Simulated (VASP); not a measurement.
# Settings for CdS: energy along a vibration (SMASS = -2)

CdS, atoms displaced along the mode, 2 atoms in the cell. PBE, energy along a line of displacements; PAW potentials Cd, S (PBE set). VASP 6.6.1.

Wanted: harmonic frequency within 1 %.

Mode: optical mode at Gamma along [111].

POSCAR of the starting run:
```
CdS
1.0
    0.0000000000      2.9165000000      2.9165000000
    2.9165000000      0.0000000000      2.9165000000
    2.9165000000      2.9165000000      0.0000000000
Cd S
1 1
Direct
   -0.0017571596     -0.0017571596     -0.0017571596
    0.2561612395      0.2561612395      0.2561612395

    0.0025623780   0.0025623780   0.0025623780
   -0.0089846274  -0.0089846274  -0.0089846274
```

The series start from k mesh: 5 × 5 × 5; Cutoff (eV): 360; Step along the mode (Å): 0.02; Electronic threshold (eV): 1e-7; Precision and projection: Accurate, reciprocal space. Each series keeps the choices made before it, and each single choice may use up half of a tolerance.

## k mesh

| k mesh | Harmonic frequency (THz) | Time (s) |
|---|---|---|
| 2 × 2 × 2 | 7.247 | 14 |
| 3 × 3 × 3 | 7.169 | 18 |
| 4 × 4 × 4 | 7.161 | 30 |
| 5 × 5 × 5 | 7.161 | 43 |
| 6 × 6 × 6 | 7.163 | 68 |
| 7 × 7 × 7 (reference) | 7.163 | 114 |

Chosen: 3 × 3 × 3, the loosest value from which every tighter one stays within half of the tolerance.

## Cutoff (eV)

| Cutoff (eV) | Harmonic frequency (THz) | Time (s) |
|---|---|---|
| 200 | 7.191 | 9.0 |
| 240 | 7.09 | 9.9 |
| 280 | 7.163 | 10 |
| 320 | 7.172 | 11 |
| 360 | 7.169 | 18 |
| 420 (reference) | 7.167 | 19 |

Chosen: 280.

## Electronic threshold (eV)

| Electronic threshold (eV) | Harmonic frequency (THz) | Time (s) |
|---|---|---|
| 0.001 | 7.146 | 9.3 |
| 0.0001 | 7.148 | 9.9 |
| 1e-5 | 7.148 | 10 |
| 1e-6 | 7.148 | 12 |
| 1e-7 | 7.148 | 15 |
| 1e-8 (reference) | 7.148 | 15 |

Chosen: 0.001.

## Precision and projection

| Precision and projection | Harmonic frequency (THz) | Time (s) |
|---|---|---|
| Accurate, reciprocal space | 7.146 | 9.3 |
| Normal, reciprocal space | 7.148 | 6.9 |
| Normal, Auto | 7.152 | 7.9 |

Chosen: Normal, reciprocal space; it saves 2.4 s of 9.3, so Accurate, reciprocal space would do nearly as well.

Also changed on the way, by series that aren't shown: Step along the mode (Å): 0.08.

## All choices together

| Input | Harmonic frequency (THz) | Time (s) |
|---|---|---|
| defaults on a coarse mesh (naive) | 7.142 | 3.6 |
| chosen settings | 7.148 | 6.9 |
| reference settings throughout | 7.17 | 110 |

The tolerance is met.

## The input

INCAR:
```
GGA = PE
PREC = Normal
ENCUT = 280
EDIFF = 0.001
ALGO = Normal
LREAL = F
LASPH = T
ISMEAR = 0
SIGMA = 0.03
ISYM = 0
LWAVE = F
LCHARG = F
IBRION = 0
SMASS = -2
POTIM = 1
NSW = 9
NELMIN = 4
KPAR = 2
```

KPOINTS:
```
Automatic mesh
0
Gamma
  3 3 3
  0 0 0
```

POSCAR:
```
CdS
1.0
    0.0000000000      2.9165000000      2.9165000000
    2.9165000000      0.0000000000      2.9165000000
    2.9165000000      2.9165000000      0.0000000000
Cd S
1 1
Direct
   -0.0070286383     -0.0070286383     -0.0070286383
    0.2746449578      0.2746449578      0.2746449578

    0.0102495118   0.0102495118   0.0102495118
   -0.0359385097  -0.0359385097  -0.0359385097
```

Commands:
```
cat potpaw_PBE.64/Cd/POTCAR potpaw_PBE.64/S/POTCAR > POTCAR
mpirun -np 2 vasp_std > vasp.out
```

The naive input happens to agree within the tolerance here, in 3.6 s.

Limits: NELMIN = 4 forces that many electronic steps, so a loose EDIFF looks better here than it is.

The chosen input took VASP 6.6.1 6.9 s on 2 cores (Intel Xeon Platinum 8375C @ 2.90GHz (Ice Lake)), a shared host.
